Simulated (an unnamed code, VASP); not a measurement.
# ZnS in two plane-wave programs, part 2 of 2

One calculation is typed for both programs; each brings its own data sets and cutoff. How far apart do they land?  The structure shown is the end of the VASP relaxation below.

VASP 6.6.1 and the unnamed code.

So far: The structure; VASP: relaxation, PBE.

### Step 3. The unnamed code: single point, PBE

Level of this step: the unnamed code beside VASP: Kohn-Sham DFT, plane waves, PBE (unnamed code).

The unnamed code runs on its default PAW (the set named soft_2) files.

The same cell, functional, mesh and smearing now go to the unnamed code, which takes its cutoff from its data sets.

File input.yaml:

```yaml
crystal:
  lattice:
    - [7.62199756, 0.0, 0.0]
    - [0.0, 6.234, 0.0]
    - [0.0, 0.0, 24.84826235]
  atoms:
    - { symbol: Zn, position: [0.5, 0.0, 0.32114922] }
    - { symbol: Zn, position: [0.0, 0.0, 0.32114922] }
    - { symbol: Zn, position: [0.75, 0.5, 0.36542356] }
    - { symbol: Zn, position: [0.25, 0.5, 0.36542356] }
    - { symbol: Zn, position: [0.75, 0.99134168, 0.45963005] }
    - { symbol: Zn, position: [0.25, 0.99134168, 0.45963005] }
    - { symbol: Zn, position: [0.0, 0.43691017, 0.48189189] }
    - { symbol: Zn, position: [0.5, 0.43691017, 0.48189189] }
    - { symbol: S, position: [0.5, 0.615, 0.32114922] }
    - { symbol: S, position: [0.0, 0.615, 0.32114922] }
    - { symbol: S, position: [0.75, 0.115, 0.36542356] }
    - { symbol: S, position: [0.25, 0.115, 0.36542356] }
    - { symbol: S, position: [0.75, 0.61240913, 0.45795047] }
    - { symbol: S, position: [0.25, 0.61240913, 0.45795047] }
    - { symbol: S, position: [0.0, 0.0943245, 0.50549331] }
    - { symbol: S, position: [0.5, 0.0943245, 0.50549331] }
hamiltonian:
  xc: pbe
  pseudopotentials: { kind: paw }
kpoints:
  mp_grid: { grid: [2, 3, 1] }
scf:
  occupations: { method: gaussian, width: 0.05 }
  n_extra_bands: 8
efield:
  axis: 3
  dipole_correction: true
  ramp_width: 0.04
output:
  forces: true
  eigenvalues: true
```

Command:

```sh
$ dft run input.yaml --threads 4 --pin off --max-ram 9216MiB --backend cpu --events-out ev --progress --plain --runs-dir out
```

Numbers of over 12 decimals in the logs are rounded to 6 here.

What it wrote:

```text
scf.n_extra_bands = 8 over 72 filled bands (N_el = 144.0): the run solves 80 bands
Engine: dft, x86_64-unknown-linux-gnu
Pseudopotentials: kind: paw
Pseudopotential: Zn, paw, valence charge 12, recommended cutoff 420 eV (normal), Zn.paw
Pseudopotential: S, paw, valence charge 6, recommended cutoff 420 eV (normal), S.paw
Functional definition: PBE
  parameter kappa = 0.804
  parameter beta = 0.066725
  exchange = pbe_x(kappa = kappa, mu = beta*pi^2/3)
  correlation = pbe_c(beta = beta)
Crystal: 16 atoms, lattice volume = 1180.678 Å³
Basis set: ecut = 420 eV, 23199 PW (Γ), exchange–correlation on 108×90×360 points (8 copies of the dense FFT grid, shifted against one another)
Bands: 80, of which v1, the nominal top of the filled ones, is band 72 counted from 1 (71 counted from 0)
Symmetry: 4 space group operations
Space group: Pm (ITA 6), of the structure as read, at distance tolerance 1.1e-4 Å
k-points: 4 of 6 (time reversal used)
Non-local potential: Zn, projectors of the file, l = 0: 2, l = 1: 2, l = 2: 3, l = 3: 1
Non-local potential: S, projectors of the file, l = 0: 2, l = 1: 2, l = 2: 2
PAW form: soft (Blöchl's): semilocal exchange-correlation on the pseudo side does not see the compensation charge
PAW one-centre angular grid: Zn, 590 points (default); XC on 64 Gauss nodes
PAW one-centre angular grid: S, 110 points (default); XC on 64 Gauss nodes
Initial density: superposition of atomic densities (neutral atoms: chi_scale 0, normalization atom), corrected by the library's trained network
Initial wavefunctions: pseudopotential atomic-orbital guess
Functional: x = pbe(κ = 0.804, μ = 0.219515), c = pbe(β = 0.066725)
SCF iter   1: F=—  HF=-33778.448925 eV  |F-HF|=—  |Δ(HF+E_count)|=         —  Δρ=6.66e-4  dr2=1.37e-2  ethr=1.77e-3  p=-0.092 e·Å  D=-1.41e-2 V/Å  ΔV_dip=0.35 eV  dr2_dipole=2.17e-3  V_vac-E_F(+/−)=4.81/4.46 eV  ⟨swp⟩=9.5  Hψ=1636  notcnv=0
efield: sawtooth ramp at fractional position 0.8933 (placed from the atoms, in the widest stretch of the axis that holds none; the zero of the levels goes with the place), width 0.0400; the density the first Hamiltonian is built on has a dipole p = -0.092 e·Å; the dipole correction subtracts the counter field D = -1.41e-2 V/Å, which shifts the + side's vacuum level by +0.35 eV against the − side's; the planar-averaged density in the ramp window peaks in size at 2.2e-6 e/Å³
preconditioner: auto → Resta (q_TF=auto, 1.921 Å⁻¹)  ε∞=3.0  [insulator: Δε(μ)=1.635 eV  Ē_g=9.081 eV  σ=0.050 eV  W_gap=1.00  n_scr=124 (ndim 8)  ℏωp=13.0 eV  f_vac=0.689  D(μ)=0.00/eV (n_scr^D=0)  ε∞_Penn≈3.0  vacuum switching on, ρ_ref=6.0e-3 e/Å³]
SCF iter   2: F=—  HF=-33778.456921 eV  |F-HF|=—  |Δ(HF+E_count)|=   8.00e-3  Δρ=4.04e-4  dr2=3.03e-3  ethr=9.51e-6  p=-0.121 e·Å  D=-1.85e-2 V/Å  ΔV_dip=0.46 eV  dr2_dipole=3.62e-5  V_vac-E_F(+/−)=4.90/4.44 eV  ⟨swp⟩=2.0  Hψ=695  notcnv=0  defer=7
SCF iter   3: F=—  HF=-33778.456954 eV  |F-HF|=—  |Δ(HF+E_count)|=   3.31e-5  Δρ=1.89e-4  dr2=5.65e-4  ethr=2.10e-6  p=-0.125 e·Å  D=-1.92e-2 V/Å  ΔV_dip=0.48 eV  dr2_dipole=3.55e-5  V_vac-E_F(+/−)=4.91/4.43 eV  ⟨swp⟩=2.0  Hψ=584  notcnv=0  defer=7
SCF iter   4: F=—  HF=-33778.457200 eV  |F-HF|=—  |Δ(HF+E_count)|=   2.46e-4  Δρ=1.12e-4  dr2=1.29e-4  ethr=3.93e-7  p=-0.131 e·Å  D=-2.01e-2 V/Å  ΔV_dip=0.50 eV  dr2_dipole=2.71e-6  V_vac-E_F(+/−)=4.92/4.42 eV  ⟨swp⟩=2.0  Hψ=599  notcnv=0  defer=7
SCF iter   5: F=—  HF=-33778.457167 eV  |F-HF|=—  |Δ(HF+E_count)|=   3.31e-5  Δρ=4.04e-5  dr2=1.97e-5  ethr=8.93e-8  p=-0.133 e·Å  D=-2.03e-2 V/Å  ΔV_dip=0.51 eV  dr2_dipole=4.25e-11  V_vac-E_F(+/−)=4.93/4.42 eV  ⟨swp⟩=2.0  Hψ=568  notcnv=0  defer=7
SCF iter   6: F=—  HF=-33778.457191 eV  |F-HF|=—  |Δ(HF+E_count)|=   2.40e-5  Δρ=1.21e-5  dr2=2.73e-6  ethr=1.37e-8  p=-0.133 e·Å  D=-2.04e-2 V/Å  ΔV_dip=0.51 eV  dr2_dipole=1.58e-7  V_vac-E_F(+/−)=4.93/4.42 eV  ⟨swp⟩=2.0  Hψ=573  notcnv=0  defer=7
SCF iter   7: F=—  HF=-33778.457192 eV  |F-HF|=—  |Δ(HF+E_count)|=   9.47e-7  Δρ=5.27e-6  dr2=3.22e-7  ethr=1.90e-9  p=-0.133 e·Å  D=-2.04e-2 V/Å  ΔV_dip=0.51 eV  dr2_dipole=4.80e-10  V_vac-E_F(+/−)=4.93/4.42 eV  ⟨swp⟩=2.0  Hψ=600  notcnv=0  defer=7
SCF iter   8: F=-33778.457192 eV  HF=-33778.457192 eV  |F-HF|=5.78e-8  |Δ(HF+E_count)|=   2.18e-7  Δρ=3.21e-6  dr2=9.94e-8  ethr=6.94e-11  p=-0.134 e·Å  D=-2.05e-2 V/Å  ΔV_dip=0.51 eV  dr2_dipole=2.52e-9  V_vac-E_F(+/−)=4.93/4.42 eV  ⟨swp⟩=12.8  Hψ=1505  notcnv=0
SCF 1 converged in 8 iterations: F = -33778.457192 eV  dr2 = 9.94e-8
  greatest PAW one-centre occupation: 0.985 electrons in one spin orbital (limit 2), on the Zn atom at site 1 (counted from 0), in its partial waves of l = 2
SCF converged after 8 iterations
Free energy (F): -33778.457192 eV
Harris-Foulkes:  -33778.457192 eV  (|F-HF|=5.78e-8)
Internal energy: -33778.457192 eV  (E = F + TS)
E sigma→0 (E₀):  -33778.457192 eV
Fermi energy:    -1.635223 eV
Dipole field:    D = -0.020435 V/Å  (p = -0.133334 e·Å, saw-weighted, corrected)
Work function:   Φ+ = 4.9294 eV   Φ− = 4.4216 eV
Levels:          The Fermi level and band energies are counted from a zero that moves with the ramp; work functions are not
--- Per-component energies (eV) ---
  E_band       = -1149.277845
  E_kinetic    = 1897.536505
  E_local      = -109774.015472  (includes V_loc(G=0)·N_el)
  E_nonlocal   = 5142.826219
  E_hartree    = 52956.295921
  E_xc         = -1869.420424
  E_vxc        = -1108.132319  (∫ρ·V_xc dr)
  E_paw        = -19428.506108  (= ΣΔE_a)
  E_vpaw       = -3219.725415  (= ΣTr[D̂ρ^β])
  E_aug_tail   = -0.002905  (compensation charges beyond the density's cutoff)
  E_efield     = 0.001362  (sawtooth field / dipole correction)
  E_vefield    = -0.324174  (∫n·V_field dr)
  E_ewald      = 37296.827709
  E_smearing   = -0.000000  (= −TS)
  E_closure    = 0.000000  (closes the sum)
  Σ components = -33778.457192   (vs F -33778.457192, Δ=0.00e0)
--- Forces (eV/Å), atoms counted from 1 ---
  atom   1  Zn    -0.00000000    -1.21165787     1.09334723
  atom   2  Zn     0.00000000    -1.21165787     1.09334723
  atom   3  Zn     0.00000000     0.27642000    -0.26158515
  atom   4  Zn     0.00000000     0.27642000    -0.26158515
  atom   5  Zn     0.00000000    -0.01094476     0.02623742
  atom   6  Zn     0.00000000    -0.01094476     0.02623742
  atom   7  Zn     0.00000000    -0.00112028    -0.01254711
  atom   8  Zn     0.00000000    -0.00112028    -0.01254711
  atom   9  S      0.00000000     0.53388974    -0.42718236
  atom  10  S      0.00000000     0.53388974    -0.42718236
  atom  11  S     -0.00000000     0.43604517    -0.42670634
  atom  12  S      0.00000000     0.43604517    -0.42670634
  atom  13  S      0.00000000    -0.02418395     0.01655823
  atom  14  S     -0.00000000    -0.02418395     0.01655823
  atom  15  S      0.00000000     0.00156774    -0.00814489
  atom  16  S      0.00000000     0.00156774    -0.00814489
  max |Σ_I F_I| component: 4.59e-5 eV/Å
--- Band table (eV) ---
  k-point 0: bands = [... 68 lower, -3.0981, -2.8979, -2.7371, -2.4644, -0.8061, -0.1202, 0.4551, 1.2644, ... 4 higher]
  k-point 1: bands = [... 68 lower, -3.1285, -3.0346, -2.8989, -2.7169, -0.3048, -0.1628, 0.8320, 1.2002, ... 4 higher]
  k-point 2: bands = [... 68 lower, -3.3919, -3.3919, -2.8563, -2.8563, -0.2578, -0.2578, 1.2705, 1.2705, ... 4 higher]
  k-point 3: bands = [... 68 lower, -3.4231, -3.4231, -2.9186, -2.9186, -0.1152, -0.1152, 1.4426, 1.4426, ... 4 higher]
```

Run time: 13 s. Hardware: 4 threads of AMD EPYC 9R14 (Zen 4), shared host; peak memory 1.9 GiB; 32 s of CPU time.

### Step 4. Side by side

Known differences besides the PAW data sets themselves: the cutoff is 420 eV in the unnamed code and 400 eV in VASP (PREC = Normal, projectors in real space); VASP leaves aspherical gradient terms in its spheres out (LASPH is not set), the unnamed code keeps them. Total energies have different zeros and are not compared.

Both answers:

```csv
quantity,unnamed code,VASP,difference
gap on the k mesh (eV),1.658,1.644,+0.014
```

Forces on 10 of the 16 atoms, picked by the larger force of the two programs (eV/Å; atoms numbered as in POSCAR):

```csv
atom,"unnamed code x, y, z","VASP x, y, z"
Zn1,"0.000, -1.212, 1.093","0.000, -1.214, 1.080"
Zn2,"0.000, -1.212, 1.093","0.000, -1.214, 1.080"
Zn3,"0.000, 0.276, -0.262","0.000, 0.278, -0.246"
Zn4,"0.000, 0.276, -0.262","0.000, 0.278, -0.246"
S9,"0.000, 0.534, -0.427","0.000, 0.530, -0.453"
S10,"0.000, 0.534, -0.427","0.000, 0.530, -0.453"
S11,"0.000, 0.436, -0.427","0.000, 0.433, -0.412"
S12,"0.000, 0.436, -0.427","0.000, 0.433, -0.412"
S13,"0.000, -0.024, 0.017","0.000, -0.007, 0.017"
S14,"0.000, -0.024, 0.017","0.000, -0.007, 0.017"
```

The forces differ by 10 meV/Å r.m.s., which is 2.7 % of the r.m.s. force of 0.39 eV/Å (both taken over all components, held atoms included).

### Step 5. Outcome

| Property | Result |
| --- | --- |
| r.m.s. force difference (single point, PBE) | 2.7 % of the r.m.s. force |

What this shows: The r.m.s. force difference is 2.7 % of the r.m.s. force (single point, PBE), within the 3 % picked in this series as the mark of a large difference. Differences of this kind measure data sets and numerical settings, not the functional's error against experiment.

[Lines on the potential files, build, host, timing and source positions are cut from VASP's logs without a mark.]

[Logs are printed without paths, hosts, clocks, repeated set-up lines and the standing remarks that a program may print on its own settings, such as how far it seeks lower states.]

[Hosts, paths, dates, database ids (printed as entryN), source tags and the programs' standing remarks are cut or masked in the printed files.]
